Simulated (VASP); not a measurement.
A run of VASP 6.6.1:

File INCAR:

```
SYSTEM = H2Pd4I8O
PREC = Accurate
ENCUT = 520
EDIFF = 1E-6
ISMEAR = -1
SIGMA = 0.02
LREAL = Auto
LASPH = .TRUE.
NELM = 80
ALGO = Fast
ISIF = 2
LWAVE = .FALSE.
LCHARG = .FALSE.
GGA = PS
NBANDS = 65
```

KPOINTS

```
Automatic mesh
0
G
  1 1 1
  0 0 0
```

File POSCAR:

```
H2Pd4I8O
1.0
    7.0001520000      0.0000000000      0.0000000000
    0.0000000000      7.9846700000      0.0000000000
    0.0000000000      0.0000000000     19.8255020000
Pd I O H
4 8 1 2
Direct
    0.0000000000      0.0000000000      0.0504400847
    0.5041747665      0.5059695642      0.1398249588
    0.0180996070     -0.0153669469      0.2427731716
    0.5173887653      0.4601066794      0.3271342133
    0.3031934164      0.3593260586      0.0504400847
    0.8252106526      0.1364239223      0.1485864015
    0.1848959851      0.8547504155      0.1423066109
    0.6968134406      0.6406651746      0.0504400847
    0.3035362661      0.3670909380      0.2254873546
    0.7986398010      0.1512398133      0.3290812006
    0.2276236287      0.8538236395      0.3377165431
    0.6808566443      0.6495697380      0.2364580730
    0.1154974921      0.3966475759      0.4022697635
   -0.0063570048      0.3524002871      0.4189956955
    0.0715270183      0.5099271479      0.3934528367
```

Potentials or basis: VASP PAW PBE potentials, release 64 (Pd, I, O, H).

Run with:

```bash
$ cat potpaw_PBE.64/Pd/POTCAR potpaw_PBE.64/I/POTCAR potpaw_PBE.64/O/POTCAR potpaw_PBE.64/H/POTCAR > POTCAR
$ mpirun -np 1 vasp_gam > vasp.out
```

Hardware: 1 thread of Intel(R) Xeon(R) Platinum 8488C (Sapphire Rapids) (shared host).

Task: Estimate the wall time of this run.

Result: It took 3.7 min on 1 thread of Intel(R) Xeon(R) Platinum 8488C (Sapphire Rapids), on a shared host, peak memory 0.98 GiB. Counts: scf iterations 29, k points 1.
